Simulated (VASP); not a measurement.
# Ba3Pm (I4/mmm) in VASP: runs at scaled volumes

Single points of Ba3Pm at other volumes, in PBE.

Everything below comes from runs of VASP 6.6.1. Logs are shortened: lines on timing, memory, paths and dates and some standing lists are left out, and cuts for length are marked.

## 1. The undisturbed crystal

The structure is tetragonal, space group I4/mmm (No. 139). Conventional cell: a = 5.932 Å, b = 5.932 Å, c = 11.983 Å, α = 90.00°, β = 90.00°, γ = 90.00°. Pm (site symmetry 4/mmm) has 12 Ba at 4.19 to 4.22 Å as nearest neighbours. Ba (site symmetry 4/mmm) is surrounded by 4 Pm at 4.19 Å and 8 Ba at 4.22 Å. Ba (site symmetry -4m2) is surrounded by 8 Ba at 4.19 to 4.22 Å and 4 Pm at 4.22 Å.

The cell comes from a database or a generator and needn't be the stable form of this composition.

## 2. Equation of state, PBE, collinear spin, ferromagnetic start, 49.54 Å³/atom (volume scaled by 0.94)

The input, INCAR:

```
SYSTEM = Ba3Pm
ALGO = Normal
EDIFF = 1E-7
ENCUT = 520
GGA = PE
ISIF = 2
ISMEAR = -1
ISPIN = 2
LASPH = .TRUE.
LCHARG = .FALSE.
LMAXMIX = 6
LORBIT = 11
LREAL = .FALSE.
LWAVE = .FALSE.
MAGMOM = 4 0 0 0
NBANDS = 34
NELM = 120
PREC = Accurate
SIGMA = 0.05
```

The input, KPOINTS:

```
k-points
0
G
  6 6 6
  0 0 0
```

The input, POSCAR:

```
Ba3Pm
1.0
   -2.9053475827      2.9053475827      5.8692362109
    2.9053475827     -2.9053475827      5.8692362109
    2.9053475827      2.9053475827     -5.8692362109
Pm Ba
1 3
Direct
    0.0000000000      0.0000000000      0.0000000000
    0.5000000000      0.5000000000      0.0000000000
    0.2500000000      0.7500000000      0.5000000000
    0.7500000000      0.2500000000      0.5000000000
```

Potentials or basis: VASP PAW PBE potentials, release 64 (Pm, Ba_sv).

Started as:

```sh
> cat potpaw_PBE.64/Pm/POTCAR potpaw_PBE.64/Ba_sv/POTCAR > POTCAR
> mpirun -np 1 vasp_std > vasp.out
```

OUTCAR:

```text
SYSTEM = Ba3Pm
   EDIFF = 1E-7
   ENCUT = 520
   GGA = PE
   ISIF = 2
   ISMEAR = -1
   ISPIN = 2
   LASPH = .TRUE.
   LORBIT = 11
   LREAL = .FALSE.
   NELM = 120
   PREC = Accurate

 Found     30 irreducible k-points:

 Following reciprocal coordinates:
            Coordinates               Weight
  0.000000  0.000000  0.000000      1.000000
  0.166667  0.000000  0.000000      8.000000
  0.333333  0.000000  0.000000      8.000000
  0.500000  0.000000  0.000000      4.000000
  0.166667  0.166667 -0.000000      8.000000
  0.333333  0.166667 -0.000000     16.000000
   k-points           NKPTS =     30   k-points in BZ     NKDIM =     30   number of bands    NBANDS=     34
   number of dos      NEDOS =    301   number of ions     NIONS =      4
   total plane-waves  NPLWV = 157464
   dimension x,y,z NGX =    54 NGY =   54 NGZ =   54
   dimension x,y,z NGXF=   108 NGYF=  108 NGZF=  108
   ions per type =               1   3
   NGX,Y,Z   is equivalent  to a cutoff of  12.53, 12.53, 12.53 a.u.
   NGXF,Y,Z  is equivalent  to a cutoff of  25.06, 25.06, 25.06 a.u.
 SYSTEM =  Ba3Pm
   PREC   = accura    normal or accurate (medium, high low for compatibility)
   ISTART =      0    job   : 0-new  1-cont  2-samecut
   ICHARG =      2    charge: 1-file 2-atom 10-const
   ISPIN  =      2    spin polarized calculation?
   LNONCOLLINEAR =      F non collinear calculations
   LSORBIT =      F    spin-orbit coupling
   LASPH  =      T    aspherical Exc in radial PAW
   ENCUT  =  520.0 eV  38.22 Ry    6.18 a.u.  13.32 13.32 13.32*2*pi/ulx,y,z
   NELM   =    120;   NELMIN=  2; NELMDL= -5     # of ELM steps
   EDIFF  = 0.1E-06   stopping-criterion for ELM
   LREAL  =      F    real-space projection
   EDIFFG = 0.1E-05   stopping-criterion for IOM
   NSW    =      0    number of steps for IOM
   IBRION =     -1    ionic relax: 0-MD 1-quasi-New 2-CG
   NFREE  =      0    steps in history (QN), initial steepest desc. (CG)
   ISIF   =      2    stress and relaxation
   ISYM   =      2    0-nonsym 1-usesym 2-fastsym
   POTIM  = 0.5000    time-step for ionic-motion
   TEBEG  =    0.0;   TEEND  =   0.0 temperature during run
   PSTRESS=    0.0 pullay stress
   NELECT =      45.0000    total number of electrons
   NUPDOWN=      -1.0000    fix difference up-down
   EMIN   =  10.00;   EMAX   =-10.00  energy-range for DOS
   EFERMI =   0.00;   METHOD = LEGACY
   ISMEAR =    -1;   SIGMA  =   0.05  broadening in eV -4-tet -1-fermi 0-gaus
   EFERMI_NEDOS =   21; number of points for ismear=-14 and -15
   IALGO  =     38    algorithm
   IMIX   =      4    mixing-type and parameters
     AMIX     =   0.40;   BMIX     =  1.00
     AMIX_MAG =   1.60;   BMIX_MAG =  1.00
  volume/ion in A,a.u.               =      49.54       334.33
  Fermi-wavevector in a.u.,A,eV,Ry     =   0.998772  1.887406 13.572434  0.997546
  Thomas-Fermi vector in A             =   2.131018
   LORBIT       =     11    0 simple, 1 ext, 2 COOP (PROOUT), +10 PAW based schemes
   GGA     = PE    functional components
   LHFCALC =     F    Hartree Fock is set to
   AEXX    =    0.0000 exact exchange contribution
   IVDW    =     0    specifies the selected vdW correction
   LEPSILON=     F    determine dielectric tensor
   LRPA    =     F    only Hartree local field effects (RPA)
 spin polarized calculation
  energy-cutoff  :      520.00
  volume of cell :      198.17
 maximum number of plane-waves:      5364
 NGX is ok and might be reduce to    54
   NGX = 27   NGY = 27   NGZ = 27

 number of electron      44.9999997 magnetization       5.3582852

 Free energy of the ion-electron system (eV)
  ---------------------------------------------------
  ext. energy  EPLUGINS =         0.00000000
  ---------------------------------------------------
  free energy    TOTEN  =       -12.89483315 eV

  energy without entropy =      -12.76737775  energy(sigma->0) =      -12.83110545

 E-fermi :   2.8353     XC(G=0):  -8.2394

 val. band max:        2.8317681507   @ k =  -0.1667  -0.1667   0.1667
 cond. band min:       2.8388850746   @ k =   0.1667   0.0000   0.0000
 fundamental gap:      0.0071169239
 Fermi energy:         2.8352628251

 spin component 1

 k-point     1 :       0.0000    0.0000    0.0000
  band No.  band energies     occupation
      1     -36.2387      1.00000
      2     -25.6593      1.00000
      3     -25.5541      1.00000
      4     -25.5389      1.00000
      5     -16.6936      1.00000
      6     -16.6936      1.00000
[... 26 lines left out ...]
     33       4.6074      0.00000
     34       4.7187      0.00000
[... 154 lines left out ...]
      4     -25.5587      1.00000
      5     -16.6957      1.00000
      6     -16.6936      1.00000
[... 26 lines left out ...]
     33       4.0220      0.00000
     34       4.1362      0.00000

 [... further k-points ...]

 spin component 2

 k-point     1 :       0.0000    0.0000    0.0000
  band No.  band energies     occupation
      1     -34.0692      1.00000
      2     -25.6430      1.00000
      3     -25.5388      1.00000
      4     -25.5225      1.00000
      5     -15.1207      1.00000
      6     -15.1207      1.00000
[... 26 lines left out ...]
     33       5.6633      0.00000
     34       5.8977      0.00000
[... 154 lines left out ...]
      4     -25.5424      1.00000
      5     -15.1241      1.00000
      6     -15.1205      1.00000
[... 26 lines left out ...]
     33       5.9000      0.00000
     34       5.9269      0.00000

 [... further k-points ...]
[... 5 lines left out ...]
  --------------------------------------------------------------------------------------
  -------------------------------------------------------------------------------------
  Total        2.0523075      2.0523075      2.0058112      0.0000000      0.0000000      0.0000000
  in kB       16.5926307     16.5926307     16.2167140      0.0000000      0.0000000      0.0000000
  external PRESSURE =      16.4673252 kB  Pullay stress =       0.0000000 kB

 VOLUME and BASIS-vectors are now :
 -----------------------------------------------------------------------------
  energy-cutoff  :      520.00
  volume of cell :      198.17
      direct lattice vectors                 reciprocal lattice vectors
    -2.905347583  2.905347583  5.869236211     0.000000000  0.172096448  0.085189960
     2.905347583 -2.905347583  5.869236211     0.172096448  0.000000000  0.085189960
     2.905347583  2.905347583 -5.869236211     0.172096448  0.172096448  0.000000000

 POSITION                                       TOTAL-FORCE (eV/Angst)
 -----------------------------------------------------------------------------------
      0.00000      0.00000      0.00000         0.000000     -0.000000      0.000000
      0.00000      0.00000      5.86924         0.000000     -0.000000      0.000000
      2.90535     -0.00000      2.93462        -0.000000      0.000000      0.000000
     -0.00000      2.90535      2.93462         0.000000     -0.000000     -0.000000
 -----------------------------------------------------------------------------------
    total drift:                               -0.000000      0.000000      0.000000

  FREE ENERGIE OF THE ION-ELECTRON SYSTEM (eV)
  ---------------------------------------------------
  free  energy   TOTEN  =       -12.8948331546 eV

  energy  without entropy=      -12.7673777463  energy(sigma->0) =      -12.83110545

 total charge

# of ion       s       p       d       f       tot
--------------------------------------------------
    1        2.053   5.488   0.345   4.489  12.375
    2        2.078   5.522   0.381   0.000   7.980
    3        2.078   5.522   0.380   0.000   7.981
    4        2.078   5.522   0.380   0.000   7.981
--------------------------------------------------
tot          8.288  22.055   1.485   4.489  36.317

 magnetization (x)

# of ion       s       p       d       f       tot
--------------------------------------------------
    1       -0.005   0.010   0.122   4.483   4.611
    2       -0.000   0.003   0.031   0.000   0.033
    3        0.001   0.002   0.034   0.000   0.036
    4        0.001   0.002   0.034   0.000   0.036
--------------------------------------------------
tot         -0.003   0.017   0.219   4.483   4.717
```

OSZICAR:

```text
N       E                     dE             d eps       ncg     rms          rms(c)
DAV:   1     0.493762954652E+03    0.49376E+03   -0.17159E+04  4080   0.131E+03
DAV:   2     0.603966632130E+02   -0.43337E+03   -0.40884E+03  5274   0.300E+02
[... 25 lines left out ...]
DAV:  28    -0.128948295923E+02   -0.58290E-04   -0.93026E-06  4972   0.299E-02    0.629E-03
DAV:  29    -0.128948325732E+02   -0.29808E-05   -0.15662E-06  6080   0.958E-03    0.297E-03
DAV:  30    -0.128948313429E+02    0.12302E-05   -0.48028E-06  6046   0.118E-02    0.478E-03
DAV:  31    -0.128948324085E+02   -0.10656E-05   -0.15477E-06  5788   0.683E-03    0.141E-03
DAV:  32    -0.128948331400E+02   -0.73148E-06   -0.20543E-07  3720   0.459E-03    0.646E-04
DAV:  33    -0.128948331546E+02   -0.14618E-07   -0.13937E-08  2706   0.185E-03
   1 F= -.12894833E+02 E0= -.12831105E+02  d E =-.127455E+00  mag=     5.3583
```

Wall time 37 min (1 thread of AMD EPYC 7R13 (Zen 3), shared host); peak memory 0.71 GiB.

What came out:

* Free energy: -12.8948 eV
* Pressure: 1.6 GPa
* Band gap on the k mesh: none (metal or under the smearing width)
* Net moment: 5.36 μB per cell
* Site moments: Pm +4.61; Ba +0.03, +0.04 μB
* Valence electrons inside the program's atomic spheres: Pm 12.38; Ba 7.98

Caveat: the magnetic or orbital state may not be the lowest; spin-orbit coupling is left out, which moves the levels of the heavy elements; without U or exact exchange the f levels are misplaced, which can close gaps and shift moments and volumes.

## 3. Equation of state, PBE, collinear spin, ferromagnetic start, 50.60 Å³/atom (volume scaled by 0.96)

The input, INCAR:

```
ALGO     = Normal         # electronic algorithm
EDIFF    = 1E-7           # SCF threshold, eV
ENCUT    = 520            # plane-wave cutoff, eV
GGA      = PE             # functional
ISIF     = 2              # what is computed and relaxed
ISMEAR   = -1             # smearing method
ISPIN    = 2              # spin polarisation
LASPH    = T              # aspherical terms in the spheres
LCHARG   = F              # write CHGCAR
LMAXMIX  = 6              # l up to which the mixer works
LORBIT   = 11             # projections on sites
LREAL    = F              # projectors in reciprocal space
LWAVE    = F              # write WAVECAR
MAGMOM   = 4 0 0 0        # initial moments
NBANDS   = 34             # bands
NELM     = 120            # most SCF steps
PREC     = Accurate       # precision mode
SIGMA    = 0.05           # smearing width, eV
```

The input, KPOINTS:

```
k-points
0
Gamma
  6 6 6
```

The input, POSCAR:

```
Ba3Pm
1.0
   -2.9258084511      2.9258084511      5.9105702221
    2.9258084511     -2.9258084511      5.9105702221
    2.9258084511      2.9258084511     -5.9105702221
Pm Ba
1 3
Direct
    0.0000000000      0.0000000000      0.0000000000
    0.5000000000      0.5000000000      0.0000000000
    0.2500000000      0.7500000000      0.5000000000
    0.7500000000      0.2500000000      0.5000000000
```

Potentials or basis: VASP PAW PBE potentials, release 64 (Pm, Ba_sv).

Started as:

```sh
> cat potpaw_PBE.64/Pm/POTCAR potpaw_PBE.64/Ba_sv/POTCAR > POTCAR
> mpirun -np 1 vasp_std > vasp.out
```

It took 37 min on 1 thread of AMD EPYC 7R13 (Zen 3), shared host; peak memory 0.68 GiB.

The run converged. Its results:

| Property | Result |
| --- | --- |
| Free energy | -12.6976 eV |
| Pressure | 1.4 GPa |
| Band gap on the k mesh | none (metal or under the smearing width) |
| Net moment | 5.69 μB per cell |
| Site moments | Pm +4.68; Ba +0.06 μB |
| Valence electrons inside the program's atomic spheres | Pm 12.40; Ba 7.97 |

Caveat: the magnetic or orbital state may not be the lowest; spin-orbit coupling is left out, which moves the levels of the heavy elements; without U or exact exchange the f levels are misplaced, which can close gaps and shift moments and volumes.
